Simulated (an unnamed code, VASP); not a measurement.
# Fe (Iron-alpha): VASP beside the unnamed code, part 2 of 2

Wanted: the spread between two codes on one cell, functional and k mesh. The cell is taken from a series of runs on this material, whose earlier steps may have relaxed, scaled, displaced or heated it; both programs get it as it stands.

VASP 6.6.1 and the unnamed code.

So far: Set-up; VASP: elastic constants, PBEsol.

### Step 3. The unnamed code: elastic constants, PBEsol

Level of this step: the unnamed code beside VASP: Kohn-Sham DFT, plane waves, PBEsol (unnamed code).

The unnamed code runs on its default PAW (the set named soft_2) files.

The same cell, functional, mesh and smearing now go to the unnamed code, which takes its cutoff from its data sets.

The input, input.yaml:

```yaml
crystal:
  lattice:
    - [0.0, 2.7221877402, 0.0]
    - [2.7221877402, 0.0, 0.0]
    - [2.7221877402, 2.7221877402, -2.7221877402]
  atoms:
    - { symbol: Fe, position: [0.0, 0.0, 0.0] }
    - { symbol: Fe, position: [0.0, 0.0, 0.5] }
kpoints:
  mp_grid: { grid: [22, 22, 22] }
hamiltonian:
  xc: pbesol
scf:
  occupations: { method: methfessel_paxton, width: 0.25 }
output:
  forces: true
  stress: true
  eigenvalues: true
elastic:
  mode: relaxed_ion
  stencil: two_point
  amplitude: 0.01
```

Run with:

```sh
> dft run input.yaml --threads 4 --pin off --max-ram 16384MiB --backend cpu --events-out ev --progress --plain --runs-dir out
```

Numbers of over 12 decimals in the logs are rounded to 6 here.

The program printed:

```text
Engine: dft, x86_64-unknown-linux-gnu
Pseudopotentials: kind: paw
Pseudopotential: Fe, paw, valence charge 16, recommended cutoff 420 eV (normal), Fe.paw
Functional definition: PBEsol
  exchange = pbesol_x
  correlation = pbesol_c
Crystal: 2 atoms, lattice volume = 20.172 Å³
Basis set: ecut = 420 eV, 389 PW (Γ), exchange–correlation on 40×40×64 points (8 copies of the dense FFT grid, shifted against one another)
Bands: 20, of which v1, the nominal top of the filled ones, is band 16 counted from 1 (15 counted from 0)
Symmetry: 96 space group operations
Space group: Im-3m (ITA 229), of the structure as read, at distance tolerance 2.7e-5 Å
k-points: 364 of 10648
Non-local potential: Fe, projectors of the file, l = 0: 3, l = 1: 2, l = 2: 3, l = 3: 1
PAW form: soft (Blöchl's): semilocal exchange-correlation on the pseudo side does not see the compensation charge
PAW frozen core: Fe, regenerated for the run's functional, and the local potential with it (the file was generated under x = pbe(κ = 0.804, μ = 0.219515), c = pbe(β = 0.066725))
PAW one-centre angular grid: Fe, 590 points (default); XC on 64 Gauss nodes
Initial density: superposition of atomic densities (neutral atoms: chi_scale 0, normalization atom), corrected by the library's trained network
Initial wavefunctions: pseudopotential atomic-orbital guess
Functional: x = pbesol(κ = 0.804, μ = 0.123457), c = pbesol(β = 0.046)
SCF iter   1: F=—  HF=-8896.917460 eV  |F-HF|=—  |Δ(HF+E_count)|=         —  Δρ=2.42e-2  dr2=6.69e-2  ethr=1.77e-3  ⟨swp⟩=3.8  Hψ=26581  notcnv=0
preconditioner: auto → none  [metal: Δε(μ)=0.002 eV  Ē_g=4.461 eV  σ=0.250 eV  W_gap=0.01  n_scr=6 (ndim 8)  ℏωp=33.1 eV  f_vac=0.000  D(μ)=6.19/eV (n_scr^D=146)  sad-step TF]
SCF iter   2: F=—  HF=-8896.905109 eV  |F-HF|=—  |Δ(HF+E_count)|=   1.24e-2  S|Δr|=    0.00e0  Δρ=8.71e-3  dr2=9.44e-3  ethr=2.09e-4  ⟨swp⟩=2.8  Hψ=13477  notcnv=0
SCF iter   3: F=—  HF=-8896.903192 eV  |F-HF|=—  |Δ(HF+E_count)|=   1.92e-3  S|Δr|=    0.00e0  Δρ=8.03e-4  dr2=8.39e-5  ethr=2.95e-5  ⟨swp⟩=2.1  Hψ=9500  notcnv=0
SCF iter   4: F=—  HF=-8896.903158 eV  |F-HF|=—  |Δ(HF+E_count)|=   3.42e-5  S|Δr|=    0.00e0  Δρ=1.90e-4  dr2=2.73e-6  ethr=2.62e-7  ⟨swp⟩=2.2  Hψ=13314  notcnv=0
SCF iter   5: F=—  HF=-8896.903155 eV  |F-HF|=—  |Δ(HF+E_count)|=   2.48e-6  S|Δr|=    0.00e0  Δρ=1.45e-5  dr2=1.16e-8  ethr=8.53e-9  ⟨swp⟩=2.2  Hψ=12152  notcnv=0
SCF iter   6: F=—  HF=-8896.903155 eV  |F-HF|=—  |Δ(HF+E_count)|=   8.14e-9  S|Δr|=    0.00e0  Δρ=1.88e-6  dr2=2.20e-10  ethr=3.63e-11  ⟨swp⟩=2.1  Hψ=13785  notcnv=0
SCF iter   7: F=—  HF=-8896.903155 eV  |F-HF|=—  |Δ(HF+E_count)|=  1.40e-10  S|Δr|=    0.00e0  Δρ=5.86e-8  dr2=2.08e-13  ethr=6.88e-13 (applied; sched 1.00e-12)  ⟨swp⟩=2.1  Hψ=13298  notcnv=0
SCF iter   8: F=-8896.903155 eV  HF=-8896.903155 eV  |F-HF|=1.82e-12  |Δ(HF+E_count)|=  1.82e-12  S|Δr|=    0.00e0  Δρ=6.37e-9  dr2=4.24e-15  ethr=1.00e-12  ⟨swp⟩=5.1  Hψ=30871  notcnv=0
SCF 1 converged in 8 iterations: F = -8896.903155 eV  dr2 = 4.24e-15
  greatest PAW one-centre occupation: 1.000 electrons in one spin orbital (limit 2), on the Fe atom at site 1 (counted from 0), in its partial waves of l = 0
Crystal: 2 atoms, lattice volume = 19.971 Å³
Symmetry: 32 space group operations
k-points: 936 of 10648
Initial density: handed on by an earlier stage of this run
Initial wavefunctions: those handed on with the density
iter 1 solved again at ethr=3.47e-6 eV; its pass at ethr=3.10e-3 eV (dr2=1.11e-3 eV) is discarded
SCF iter   1: F=—  HF=-8896.902879 eV  |F-HF|=—  |Δ(HF+E_count)|=         —  Δρ=2.83e-3  dr2=1.06e-3  ethr=3.47e-6  ⟨swp⟩=1.5  Hψ=95291  notcnv=0
preconditioner: auto → none  [metal: Δε(μ)=0.000 eV  Ē_g=4.484 eV  σ=0.250 eV  W_gap=0.00  n_scr=6 (ndim 8)  ℏωp=33.2 eV  f_vac=0.000  D(μ)=6.21/eV (n_scr^D=146)]
[...]
preconditioner: auto → none  [metal: Δε(μ)=0.001 eV  Ē_g=4.373 eV  σ=0.250 eV  W_gap=0.00  n_scr=6 (ndim 8)  ℏωp=32.9 eV  f_vac=0.000  D(μ)=6.44/eV (n_scr^D=146)]
[...]
SCF 3 converged in 7 iterations: F = -8896.902809 eV  dr2 = 2.45e-14
Symmetry: 16 space group operations
k-points: 1596 of 10648
[...]
preconditioner: auto → none  [metal: Δε(μ)=0.000 eV  Ē_g=4.426 eV  σ=0.250 eV  W_gap=0.00  n_scr=6 (ndim 8)  ℏωp=33.1 eV  f_vac=0.000  D(μ)=6.34/eV (n_scr^D=146)]
[...]
SCF iter   8: F=—  HF=-8896.901893 eV  |F-HF|=—  |Δ(HF+E_count)|=  1.82e-12  S|Δr|=    0.00e0  Δρ=1.31e-7  dr2=1.18e-12  ethr=3.43e-14 (applied; sched 1.00e-12)  ⟨swp⟩=2.2  Hψ=48382  notcnv=0
SCF iter   9: F=-8896.901893 eV  HF=-8896.901893 eV  |F-HF|=1.82e-12  |Δ(HF+E_count)|=    0.00e0  S|Δr|=    0.00e0  Δρ=3.82e-9  dr2=5.10e-16  ethr=1.00e-12  ⟨swp⟩=3.6  Hψ=142566  notcnv=0
SCF 4 converged in 9 iterations: F = -8896.901893 eV  dr2 = 5.10e-16
iter 1 solved again at ethr=6.44e-9 eV; its pass at ethr=3.10e-3 eV (dr2=2.06e-6 eV) is discarded
SCF iter   1: F=—  HF=-8896.901894 eV  |F-HF|=—  |Δ(HF+E_count)|=         —  Δρ=2.14e-4  dr2=1.99e-6  ethr=6.44e-9  ⟨swp⟩=2.1  Hψ=150099  notcnv=0
preconditioner: auto → none  [metal: Δε(μ)=0.000 eV  Ē_g=4.426 eV  σ=0.250 eV  W_gap=0.00  n_scr=6 (ndim 8)  ℏωp=33.1 eV  f_vac=0.000  D(μ)=6.35/eV (n_scr^D=146)]
SCF iter   2: F=—  HF=-8896.901893 eV  |F-HF|=—  |Δ(HF+E_count)|=   4.78e-7  S|Δr|=    0.00e0  Δρ=7.68e-5  dr2=3.17e-7  ethr=6.21e-9  ⟨swp⟩=2.4  Hψ=47560  notcnv=0
SCF iter   3: F=—  HF=-8896.901893 eV  |F-HF|=—  |Δ(HF+E_count)|=   1.01e-7  S|Δr|=    0.00e0  Δρ=2.64e-5  dr2=1.82e-8  ethr=9.90e-10  ⟨swp⟩=1.0  Hψ=32658  notcnv=0
SCF iter   4: F=—  HF=-8896.901893 eV  |F-HF|=—  |Δ(HF+E_count)|=   2.07e-9  S|Δr|=    0.00e0  Δρ=6.24e-6  dr2=2.49e-9  ethr=5.69e-11  ⟨swp⟩=1.2  Hψ=33840  notcnv=0
SCF iter   5: F=—  HF=-8896.901893 eV  |F-HF|=—  |Δ(HF+E_count)|=  2.56e-10  S|Δr|=    0.00e0  Δρ=6.06e-7  dr2=3.42e-11  ethr=7.78e-12  ⟨swp⟩=2.3  Hψ=43943  notcnv=0
SCF iter   6: F=—  HF=-8896.901893 eV  |F-HF|=—  |Δ(HF+E_count)|=  9.09e-12  S|Δr|=    0.00e0  Δρ=1.12e-7  dr2=6.15e-13  ethr=1.07e-13 (applied; sched 1.00e-12)  ⟨swp⟩=2.5  Hψ=54782  notcnv=0
SCF iter   7: F=-8896.901893 eV  HF=-8896.901893 eV  |F-HF|=0.00e0  |Δ(HF+E_count)|=  3.64e-12  S|Δr|=    0.00e0  Δρ=3.04e-8  dr2=4.63e-14  ethr=1.00e-12  ⟨swp⟩=4.6  Hψ=125164  notcnv=0
SCF 5 converged in 7 iterations: F = -8896.901893 eV  dr2 = 4.63e-14
SCF converged after 8 iterations
Stability not checked: this state was not tested for a lower state beside it, because cold or Methfessel-Paxton smearing, or corrected tetrahedra, fill the levels in a way that the test cannot read (fill_not_monotonic; see scf.lower_state_search)
Free energy (F): -8896.903155 eV
Harris-Foulkes:  -8896.903155 eV  (|F-HF|=1.82e-12)
Internal energy: -8896.898301 eV  (E = F + TS)
E sigma→0 (E₀):  -8896.901942 eV
Entropy (-TS):   -0.004855 eV (-2.427 meV/atom)
Fermi energy:    21.338481 eV
--- Per-component energies (eV) ---
  E_band       = -344.357915
  E_kinetic    = 711.166529
  E_local      = -3826.527847  (includes V_loc(G=0)·N_el)
  E_nonlocal   = 431.445727
  E_hartree    = 1617.549118
  E_xc         = -237.595842
  E_vxc        = -307.353978  (∫ρ·V_xc dr)
  E_paw        = -2665.149789  (= ΣΔE_a)
  E_vpaw       = -588.188457  (= ΣTr[D̂ρ^β])
  E_aug_tail   = 0.001869  (compensation charges beyond the density's cutoff)
  E_ewald      = -4928.146469
  E_core_change = 0.358403  (= ΣΔE_core)
  E_smearing   = -0.004855  (= −TS)
  E_closure    = 0.000000  (closes the sum)
  Σ components = -8896.903155   (vs F -8896.903155, Δ=0.00e0)
--- Forces (eV/Å), atoms counted from 1 ---
  atom   1  Fe     0.00000000    -0.00000000     0.00000000
  atom   2  Fe     0.00000000    -0.00000000    -0.00000000
  max |Σ_I F_I| component: 5.94e-29 eV/Å
--- Stress (GPa, compression-positive) ---
       -0.004367      -0.000000       0.000000
       -0.000000      -0.004367       0.000000
       -0.000000      -0.000000      -0.004367
  P = ⅓ Tr σ = -0.0044 GPa (-0.044 kbar)
--- Band table (eV; the first three rows and the last of 364) ---
  k-point 0: bands = [... 12 lower, 19.4266, 19.4266, 21.2759, 21.2759, 22.4692, 22.4692, 22.4692, 32.0408]
  k-point 1: bands = [... 12 lower, 19.4251, 19.4410, 21.2491, 21.2864, 22.4182, 22.4182, 22.4527, 31.7350]
  k-point 2: bands = [... 12 lower, 19.4215, 19.4842, 21.1692, 21.3174, 22.2726, 22.2726, 22.4035, 30.9503]
  k-point 363: bands = [... 12 lower, 18.1092, 18.1092, 21.6031, 21.6031, 21.6031, 21.6031, 31.0835, 31.0835]
--- Elastic constants: 2 strain directions × 2 members + reference (group order 96) ---
  dense FFT box of the reference and of every strained cell: 20×20×32
  strains applied: 11, 23; error gains: componentwise 1.00 (the most a stress slope's error grows in a printed constant), spectral 1.73 (1 for all six strains in a standard setting)
  C = ∂σ_k/∂η_j (tension-positive GPa; Voigt order 11 22 33 23 13 12):
        70.121    417.284    417.284     -0.000     -0.000     -0.000
       417.284     70.121    417.284     -0.000     -0.000     -0.000
       417.284    417.284     70.121     -0.000     -0.000     -0.000
        -0.000      0.000     -0.000    200.175      0.000     -0.000
         0.000     -0.000      0.000     -0.000    200.175      0.000
         0.000     -0.000      0.000      0.000     -0.000    200.175
  reference stress σ⁰ (GPa):      0.004      0.004      0.004      0.000      0.000      0.000
  C* (energy form; C + prestress term) asymmetry max|C*_kj − C*_jk| = 2.274e-13 GPa — a small one proves nothing (zero by symmetry where the batch's group is 432, −43m or m−3m); a large one is finite-difference/SCF noise where every solve meets its electron count
  moduli (Voigt/Reuss/Hill, GPa): K = 301.56/301.56/301.56   G = 50.67/1443.04/746.86   E = 1227.35   ν = -0.178
  mechanically stable: NO (min eigenvalue of sym C = -347.16 GPa)
  strain η (Voigt 11):  stress-route row diagonal C_11 = 70.12 GPa, energy-path curvature d²(F+E_count+ΔE)/dδ²/Ω₀ = 68.82 GPa
         δ    σ_11 (GPa)             F (eV)   n_scf  n_hpsi   n_pw
    -1.000e-2      -0.9306       -8896.9026319       8  372956    405   relax 0 steps, max|allowed force component| 3.31e-29 eV/Å
     1.000e-2       0.4718       -8896.9028094       7  298385    415   relax 0 steps, max|allowed force component| 4.93e-31 eV/Å
  strain η (Voigt 23):  stress-route row diagonal C_44 = 200.18 GPa, energy-path curvature d²(F+E_count+ΔE)/dδ²/Ω₀ = 200.28 GPa
         δ    σ_23 (GPa)             F (eV)   n_scf  n_hpsi   n_pw
    -1.000e-2      -2.0018       -8896.9018934       9  660632    409   relax 0 steps, max|allowed force component| 3.16e-29 eV/Å
     1.000e-2       2.0018       -8896.9018934       7  515040    409   relax 0 steps, max|allowed force component| 8.28e-30 eV/Å
```

Run time: 33 s. Hardware: 4 threads of AMD EPYC 7R13 (Zen 3), shared host; peak memory 0.93 GiB.

In the SCF lines HF is the Harris–Foulkes energy and dr2 the Hartree energy of the density residual, in eV; the loop may stop once dr2 is under the threshold and the program's other checks hold. Hψ counts applications of the Hamiltonian.

### Step 4. Side by side

Known differences besides the potentials themselves: the data sets hold 32 valence electrons in the unnamed code (on its default PAW (the set named soft_2) files) and 16 in VASP; the cutoff is 420 eV in the unnamed code and 600 eV in VASP; the unnamed code makes its cores anew for this functional, VASP keeps those of its PBE data sets; VASP takes each elastic constant from one size of strain, the unnamed code from those that its log lists. Total energies have different zeros and are not compared.

The two programs side by side:

```
 quantity  unnamed  VASP  difference
C11 (GPa)    70.1   73.4     -4.49 %
C22 (GPa)    70.1   73.4     -4.49 %
C33 (GPa)    70.1   73.4     -4.49 %
C12 (GPa)   417.3  412.0     +1.28 %
C13 (GPa)   417.3  412.0     +1.28 %
C23 (GPa)   417.3  412.0     +1.28 %
C44 (GPa)   200.2  191.9     +4.30 %
C55 (GPa)   200.2  191.9     +4.30 %
C66 (GPa)   200.2  191.9     +4.30 %
```

### Step 5. What came out

* difference in C11 (elastic constants, PBEsol): -4.5 %

In words: The difference in C11 is -4.5 % (elastic constants, PBEsol), within the 5 % picked in this series as the mark of a large difference. The data sets hold unlike numbers of valence electrons (32 in the unnamed code and 16 in VASP), so part of the differences may come from the potentials. Such differences can come from data sets, numerical settings and the points named under the comparisons, not from the functional's error against experiment.

[Lines on the potential files, build, host, timing and source positions are cut from VASP's logs without a mark.]

[Logs are printed without paths, hosts, clocks, repeated set-up lines and the standing remarks that a program may print on its own settings, such as how far it seeks lower states.]

[Hosts, paths, dates, database ids (printed as entryN), source tags and the programs' standing remarks are cut or masked in the printed files.]

[VASP runs that did not converge can be left out without a line of their own.]
